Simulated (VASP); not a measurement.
# Te4Mo2WS2 in VASP: single point with PBEsol

Aim: the single point of Te4Mo2WS2 with PBEsol.

Program: VASP 6.6.1. These are calculated values, not measurements. Logs are shortened: lines on timing, memory, paths and dates and some standing lists are left out, and cuts for length are marked.

## Step 1: The cell of the first run

The cell holds a slab with vacuum, 9 atoms: a = 3.423 Å, b = 3.423 Å, c = 31.605 Å, α = 90.00°, β = 90.00°, γ = 120.00°.

## Step 2: Single point, PBEsol

The input, INCAR:

```
PREC = Accurate
ENCUT = 520
EDIFF = 1E-6
ISMEAR = -1
SIGMA = 0.05
LREAL = False
LASPH = True
NELM = 80
ALGO = Normal
ISIF = 2
LWAVE = False
LCHARG = True
GGA = PS
LELF = True
LVHAR = True
NBANDS = 49
```

The input, KPOINTS:

```
Automatic mesh
0
Gamma
  9 9 1
```

The input, POSCAR:

```
Te4Mo2WS2
1.0
    3.4227563057      0.0000000000      0.0000000000
   -1.7113781529      2.9641939117      0.0000000000
    0.0000000000      0.0000000000     31.6051590000
W Te Mo S
1 4 2 2
Direct
    0.6666666667      0.3333333333      0.0000000000
    0.6666666667      0.3333333333      0.2901590000
    0.6666666667      0.3333333333      0.8275260000
    0.6666666667      0.3333333333      0.1724740000
    0.6666666667      0.3333333333      0.7098410000
    0.3333333333      0.6666666667      0.2313170000
    0.3333333333      0.6666666667      0.7686830000
    0.3333333333      0.6666666667      0.9524910000
    0.3333333333      0.6666666667      0.0475090000
```

Potentials or basis: VASP PAW PBE potentials, release 64 (W_sv, Te, Mo_sv, S).

Launch:

```bash
cat potpaw_PBE.64/W_sv/POTCAR potpaw_PBE.64/Te/POTCAR potpaw_PBE.64/Mo_sv/POTCAR potpaw_PBE.64/S/POTCAR > POTCAR
mpirun -np 1 vasp_std > vasp.out
```

OUTCAR:

```text
PREC = Accurate
   ENCUT = 520
   EDIFF = 1E-6
   ISMEAR = -1
   LREAL = False
   LASPH = True
   NELM = 80
   ISIF = 2
   GGA = PS

 ion  position               nearest neighbor table
   1  0.667  0.333  0.000-   8 2.48   9 2.48   8 2.48   9 2.48   8 2.48   9 2.48
   2  0.667  0.333  0.290-   6 2.71   6 2.71   6 2.71
   3  0.667  0.333  0.828-   7 2.71   7 2.71   7 2.71
   4  0.667  0.333  0.172-   6 2.71   6 2.71   6 2.71
   5  0.667  0.333  0.710-   7 2.71   7 2.71   7 2.71
   6  0.333  0.667  0.231-   2 2.71   2 2.71   2 2.71   4 2.71   4 2.71   4 2.71
   7  0.333  0.667  0.769-   5 2.71   5 2.71   5 2.71   3 2.71   3 2.71   3 2.71
   8  0.333  0.667  0.952-   1 2.48   1 2.48   1 2.48
   9  0.333  0.667  0.048-   1 2.48   1 2.48   1 2.48

  LATTYP: Found a hexagonal cell.
 ALAT       =     3.4227563057
 C/A-ratio  =     9.2338326709

  Lattice vectors:

 A1 = (   3.4227563057,   0.0000000000,   0.0000000000)
 A2 = (  -1.7113781529,   2.9641939117,   0.0000000000)
 A3 = (   0.0000000000,   0.0000000000,  31.6051590000)

Analysis of symmetry for initial positions (statically):
=====================================================================
 Subroutine PRICEL returns:
 Original cell was already a primitive cell.

 Routine SETGRP: Setting up the symmetry group for a
 hexagonal supercell.

 Subroutine GETGRP returns: Found 12 space group operations
 (whereof 12 operations were pure point group operations)
 out of a pool of 24 trial point group operations.

The static configuration has the point symmetry D_3h.

Analysis of symmetry for dynamics (positions and initial velocities):
=====================================================================
 Subroutine PRICEL returns:
 Original cell was already a primitive cell.

 Routine SETGRP: Setting up the symmetry group for a
 hexagonal supercell.

 Subroutine GETGRP returns: Found 12 space group operations
 (whereof 12 operations were pure point group operations)
 out of a pool of 24 trial point group operations.

The dynamic configuration has the point symmetry D_3h.

 Subroutine INISYM returns: Found 12 space group operations
 (whereof 12 operations are pure point group operations),
 and found     1 'primitive' translations

----------------------------------------------------------------------------------------

                                     Primitive cell

  volume of cell :     320.6569

  direct lattice vectors                    reciprocal lattice vectors
     3.422756306  0.000000000  0.000000000     0.292162196  0.168679923  0.000000000
    -1.711378153  2.964193912  0.000000000     0.000000000  0.337359845  0.000000000
     0.000000000  0.000000000 31.605159000     0.000000000  0.000000000  0.031640404

  length of vectors
     3.422756306  3.422756306 31.605159000     0.337359845  0.337359845  0.031640404

  position of ions in fractional coordinates (direct lattice)
     0.666666667  0.333333333  0.000000000
     0.666666667  0.333333333  0.290159000
     0.666666667  0.333333333  0.827526000
     0.666666667  0.333333333  0.172474000
     0.666666667  0.333333333  0.709841000
     0.333333333  0.666666667  0.231317000
     0.333333333  0.666666667  0.768683000
     0.333333333  0.666666667  0.952491000
     0.333333333  0.666666667  0.047509000

  ion indices of the primitive-cell ions
   primitive index   ion index
                 1           1
                 2           2
                 3           3
                 4           4
                 5           5
                 6           6
                 7           7
                 8           8
                 9           9

----------------------------------------------------------------------------------------

 KPOINTS: Automatic mesh

Automatic generation of k-mesh.
 Grid dimensions read from file:
 generate k-points for:    9    9    1

 Generating k-lattice:

  Cartesian coordinates                     Fractional coordinates (reciprocal lattice)
     0.032462466  0.018742214  0.000000000     0.111111111  0.000000000  0.000000000
     0.000000000  0.037484427  0.000000000     0.000000000  0.111111111  0.000000000
     0.000000000  0.000000000  0.031640404     0.000000000  0.000000000  1.000000000

  Length of vectors
     0.037484427  0.037484427  0.031640404

  Shift w.r.t. Gamma in fractional coordinates (k-lattice)
     0.000000000  0.000000000  0.000000000

 Subroutine IBZKPT returns following result:
 ===========================================

 Found     12 irreducible k-points:

 Following reciprocal coordinates:
            Coordinates               Weight
  0.000000  0.000000  0.000000      1.000000
  0.111111  0.000000  0.000000      6.000000
  0.222222  0.000000  0.000000      6.000000
  0.333333  0.000000  0.000000      6.000000
  0.444444  0.000000  0.000000      6.000000
  0.111111  0.111111  0.000000      6.000000
  0.222222  0.111111  0.000000     12.000000
  0.333333  0.111111  0.000000     12.000000
  0.444444  0.111111  0.000000      6.000000
  0.222222  0.222222  0.000000      6.000000
  0.333333  0.222222  0.000000     12.000000
  0.333333  0.333333  0.000000      2.000000
   k-points           NKPTS =     12   k-points in BZ     NKDIM =     12   number of bands    NBANDS=     49
   number of dos      NEDOS =    301   number of ions     NIONS =      9
   total plane-waves  NPLWV = 188160
   dimension x,y,z NGX =    28 NGY =   28 NGZ =  240
   dimension x,y,z NGXF=    56 NGYF=   56 NGZF=  480
   ions per type =               1   4   2   2
   NGX,Y,Z   is equivalent  to a cutoff of  13.60, 13.60, 12.62 a.u.
   NGXF,Y,Z  is equivalent  to a cutoff of  27.20, 27.20, 25.25 a.u.
 SYSTEM =  unknown system
   PREC   = accura    normal or accurate (medium, high low for compatibility)
   ISTART =      0    job   : 0-new  1-cont  2-samecut
   ICHARG =      2    charge: 1-file 2-atom 10-const
   ISPIN  =      1    spin polarized calculation?
   LNONCOLLINEAR =      F non collinear calculations
   LSORBIT =      F    spin-orbit coupling
   LASPH  =      T    aspherical Exc in radial PAW
   ENCUT  =  520.0 eV  38.22 Ry    6.18 a.u.   6.36  6.36 58.76*2*pi/ulx,y,z
   NELM   =     80;   NELMIN=  2; NELMDL= -5     # of ELM steps
   EDIFF  = 0.1E-05   stopping-criterion for ELM
   LREAL  =      F    real-space projection
   EDIFFG = 0.1E-04   stopping-criterion for IOM
   NSW    =      0    number of steps for IOM
   IBRION =     -1    ionic relax: 0-MD 1-quasi-New 2-CG
   NFREE  =      0    steps in history (QN), initial steepest desc. (CG)
   ISIF   =      2    stress and relaxation
   ISYM   =      2    0-nonsym 1-usesym 2-fastsym
   POTIM  = 0.5000    time-step for ionic-motion
   TEBEG  =    0.0;   TEEND  =   0.0 temperature during run
   PSTRESS=    0.0 pullay stress
   NELECT =      78.0000    total number of electrons
   NUPDOWN=      -1.0000    fix difference up-down
   EMIN   =  10.00;   EMAX   =-10.00  energy-range for DOS
   EFERMI =   0.00;   METHOD = LEGACY
   ISMEAR =    -1;   SIGMA  =   0.05  broadening in eV -4-tet -1-fermi 0-gaus
   EFERMI_NEDOS =   21; number of points for ismear=-14 and -15
   IALGO  =     38    algorithm
   IMIX   =      4    mixing-type and parameters
     AMIX     =   0.40;   BMIX     =  1.00
     AMIX_MAG =   1.60;   BMIX_MAG =  1.00
  volume/ion in A,a.u.               =      35.63       240.43
  Fermi-wavevector in a.u.,A,eV,Ry     =   1.021942  1.931190 14.209450  1.044365
  Thomas-Fermi vector in A             =   2.155594
   LORBIT       =      0    0 simple, 1 ext, 2 COOP (PROOUT), +10 PAW based schemes
   GGA     = PS    functional components
   LHFCALC =     F    Hartree Fock is set to
   AEXX    =    0.0000 exact exchange contribution
   IVDW    =     0    specifies the selected vdW correction
   LEPSILON=     F    determine dielectric tensor
   LRPA    =     F    only Hartree local field effects (RPA)
 non-spin polarized calculation
  energy-cutoff  :      520.00
  volume of cell :      320.66
 maximum number of plane-waves:      8691
 NGX is ok and might be reduce to    28
   NGX = 13   NGY = 13   NGZ =117

 number of electron      78.0000001 magnetization

 Free energy of the ion-electron system (eV)
  ---------------------------------------------------
  ext. energy  EPLUGINS =         0.00000000
  ---------------------------------------------------
  free energy    TOTEN  =       -63.80499725 eV

  energy without entropy =      -63.79865200  energy(sigma->0) =      -63.80182463

 E-fermi :   3.3199     XC(G=0):  -7.3252

 val. band max:        3.1767286982   @ k =   0.3333   0.3333   0.0000
 cond. band min:       3.3357902847   @ k =   0.3333   0.3333   0.0000
 fundamental gap:      0.1590615865
 Fermi energy:         3.3198686654

 k-point     1 :       0.0000    0.0000    0.0000
  band No.  band energies     occupation
      1     -71.8643      2.00000
      2     -57.3441      2.00000
      3     -57.3441      2.00000
      4     -35.9927      2.00000
      5     -35.9927      2.00000
      6     -35.9507      2.00000
[... 41 lines left out ...]
     48       6.6543      0.00000
     49       6.9048      0.00000

 k-point     2 :       0.1111    0.0000    0.0000
  band No.  band energies     occupation
      1     -71.8637      2.00000
      2     -57.3425      2.00000
      3     -57.3425      2.00000
      4     -36.0107      2.00000
      5     -35.9970      2.00000
      6     -35.9476      2.00000
[... 41 lines left out ...]
     48       6.5010      0.00000
     49       6.5013      0.00000

 k-point     3 :       0.2222    0.0000    0.0000
  band No.  band energies     occupation
      1     -71.8621      2.00000
      2     -57.3383      2.00000
      3     -57.3383      2.00000
      4     -36.0559      2.00000
      5     -36.0078      2.00000
      6     -35.9398      2.00000
[... 41 lines left out ...]
     48       5.7369      0.00000
     49       5.7649      0.00000

 k-point     4 :       0.3333    0.0000    0.0000
  band No.  band energies     occupation
      1     -71.8602      2.00000
      2     -57.3335      2.00000
      3     -57.3335      2.00000
      4     -36.1068      2.00000
      5     -36.0201      2.00000
      6     -35.9310      2.00000
[... 353 lines left out ...]
     48       5.4780      0.00000
     49       6.6531      0.00000

 k-point    11 :       0.3333    0.2222    0.0000
  band No.  band energies     occupation
      1     -71.8584      2.00000
      2     -57.3290      2.00000
      3     -57.3290      2.00000
      4     -36.1221      2.00000
      5     -36.0641      2.00000
      6     -35.9227      2.00000
[... 41 lines left out ...]
     48       5.9241      0.00000
     49       6.6680      0.00000

 k-point    12 :       0.3333    0.3333    0.0000
  band No.  band energies     occupation
      1     -71.8581      2.00000
      2     -57.3281      2.00000
      3     -57.3281      2.00000
      4     -36.1081      2.00000
      5     -36.0892      2.00000
      6     -35.9211      2.00000
[... 41 lines left out ...]
     48       5.9887      0.00000
     49       6.7157      0.00000

------------------------ aborting loop because EDIFF is reached ----------------------------------------

  FORCE on cell =-STRESS in cart. coord.  units (eV):
  Direction    XX          YY          ZZ          XY          YZ          ZX
  --------------------------------------------------------------------------------------
  -------------------------------------------------------------------------------------
  Total       -5.7966617     -5.7966617     -4.3807383      0.0000000      0.0000000      0.0000000
  in kB      -28.9632952    -28.9632952    -21.8885668      0.0000000      0.0000000      0.0000000
  external PRESSURE =     -26.6050524 kB  Pullay stress =       0.0000000 kB

 VOLUME and BASIS-vectors are now :
 -----------------------------------------------------------------------------
  energy-cutoff  :      520.00
  volume of cell :      320.66
      direct lattice vectors                 reciprocal lattice vectors
     3.422756306  0.000000000  0.000000000     0.292162196  0.168679923  0.000000000
    -1.711378153  2.964193912  0.000000000     0.000000000  0.337359845  0.000000000
     0.000000000  0.000000000 31.605159000     0.000000000  0.000000000  0.031640404

 POSITION                                       TOTAL-FORCE (eV/Angst)
 -----------------------------------------------------------------------------------
      1.71138      0.98806      0.00000        -0.000000     -0.000000      0.000000
      1.71138      0.98806      9.17052         0.000000     -0.000000     -0.361191
      1.71138      0.98806     26.15409         0.000000     -0.000000     -0.305701
      1.71138      0.98806      5.45107         0.000000     -0.000000      0.305701
      1.71138      0.98806     22.43464         0.000000     -0.000000      0.361191
     -0.00000      1.97613      7.31081         0.000000     -0.000000      0.015194
     -0.00000      1.97613     24.29435         0.000000     -0.000000     -0.015194
     -0.00000      1.97613     30.10363        -0.000000      0.000000      0.411850
     -0.00000      1.97613      1.50153        -0.000000      0.000000     -0.411850
 -----------------------------------------------------------------------------------
    total drift:                                0.000001     -0.000000     -0.000000

  FREE ENERGIE OF THE ION-ELECTRON SYSTEM (eV)
  ---------------------------------------------------
  free  energy   TOTEN  =       -63.8049972540 eV

  energy  without entropy=      -63.7986520047  energy(sigma->0) =      -63.80182463
```

Wall time 6.5 min (1 thread of Intel Xeon Platinum 8488C (Sapphire Rapids), shared host); peak memory 0.55 GiB.

What came out:

| Item | Value |
| --- | --- |
| Free energy | -63.8050 eV |
| Largest force | 0.412 eV/Å |
| Band gap on the k mesh | 0.16 eV |

Forces in eV/Å, atoms in the order of the input:
```
W    0.000  0.000  0.000
Te   0.000  0.000 -0.361
Te   0.000  0.000 -0.306
Te   0.000  0.000  0.306
Te   0.000  0.000  0.361
Mo   0.000  0.000  0.015
Mo   0.000  0.000 -0.015
S    0.000  0.000  0.412
S    0.000  0.000 -0.412
```

Levels at points of the mesh, in eV from the valence-band top:
```
           k point  band 37  band 38  band 39  band 40  band 41  band 42
(0.00, 0.00, 0.00)    -0.64    -0.64    -0.12     1.60     1.60     1.96
```

Caveat: there is no dipole correction, which matters where the two faces differ; the PAW data sets were made with another functional, which shifts forces and pressure a little; spin-orbit coupling is left out, which moves the levels of the heavy elements.
